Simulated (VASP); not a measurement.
Here is a VASP 6.6.1 calculation.

Contents of POSCAR:

```
LuAs
1.0
    0.0000000000      2.8381907470      2.8381907470
    2.8381907470      0.0000000000      2.8381907470
    2.8381907470      2.8381907470      0.0000000000
Lu As
1 1
Direct
    0.5000000000      0.5000000000      0.5000000000
    0.0000000000      0.0000000000      0.0000000000
```

File INCAR.step1:

```
ALGO = Normal ; EDIFF = 1E-8
EDIFFG = -0.002 ; ENCUT = 600
GGA = PE ; IBRION = 2
ISIF = 3 ; ISMEAR = -1
LASPH = True ; LCHARG = False
LREAL = False ; LWAVE = False
NELM = 80 ; NSW = 40
PREC = Accurate ; SIGMA = 0.05
```

Contents of INCAR.step2:

```
ALGO = Normal ; EDIFF = 1E-8
ENCUT = 600 ; GGA = PE
IBRION = 6 ; ISIF = 3
ISMEAR = -1 ; LASPH = True
LCHARG = False ; LREAL = False
LWAVE = False ; NELM = 80
NFREE = 2 ; NSW = 1
POTIM = 0.015 ; PREC = Accurate
SIGMA = 0.05
```

KPOINTS

```
k-points
0
Gamma
  6 6 6
```

Potentials or basis: VASP PAW PBE potentials, release 64 (Lu, As).

Launch:

```bash
$ cat potpaw_PBE.64/Lu/POTCAR potpaw_PBE.64/As/POTCAR > POTCAR
$ cp INCAR.step1 INCAR
$ mpirun -np 1 vasp_std > vasp.out
$ cp CONTCAR POSCAR
$ cp INCAR.step2 INCAR
$ mpirun -np 1 vasp_std > vasp.out
```

Task: Predict the elastic constants C11, C12, C44.

Result: 188, 25, 43 GPa.

Task: Predict the Voigt bulk modulus.

Result: 79 GPa.

Task: What does it give for the highest phonon frequency at Γ, LO-TO splitting left out?

Result: 158 cm⁻¹.

Task: Estimate the relaxed cell.

Result: a = 4.037 Å, b = 4.037 Å, c = 4.037 Å, α = 60.00°, β = 60.00°, γ = 60.00°.

Elastic tensor in Voigt notation (GPa, in the Cartesian axes of the cell as first typed):
```
188  25  25   0   0   0
 25 188  25   0   0   0
 25  25 188   0   0   0
  0   0   0  43   0   0
  0   0   0   0  43   0
  0   0   0   0   0  43
```

The run has no spin-orbit coupling, so splittings on Lu are missing.

Time and hardware: the PBE elastic-constant run behind this (2 atoms in its input) took 7.1 min on one MPI rank of Intel Xeon 6975P-C (Granite Rapids). The host was shared, so the time is rough.
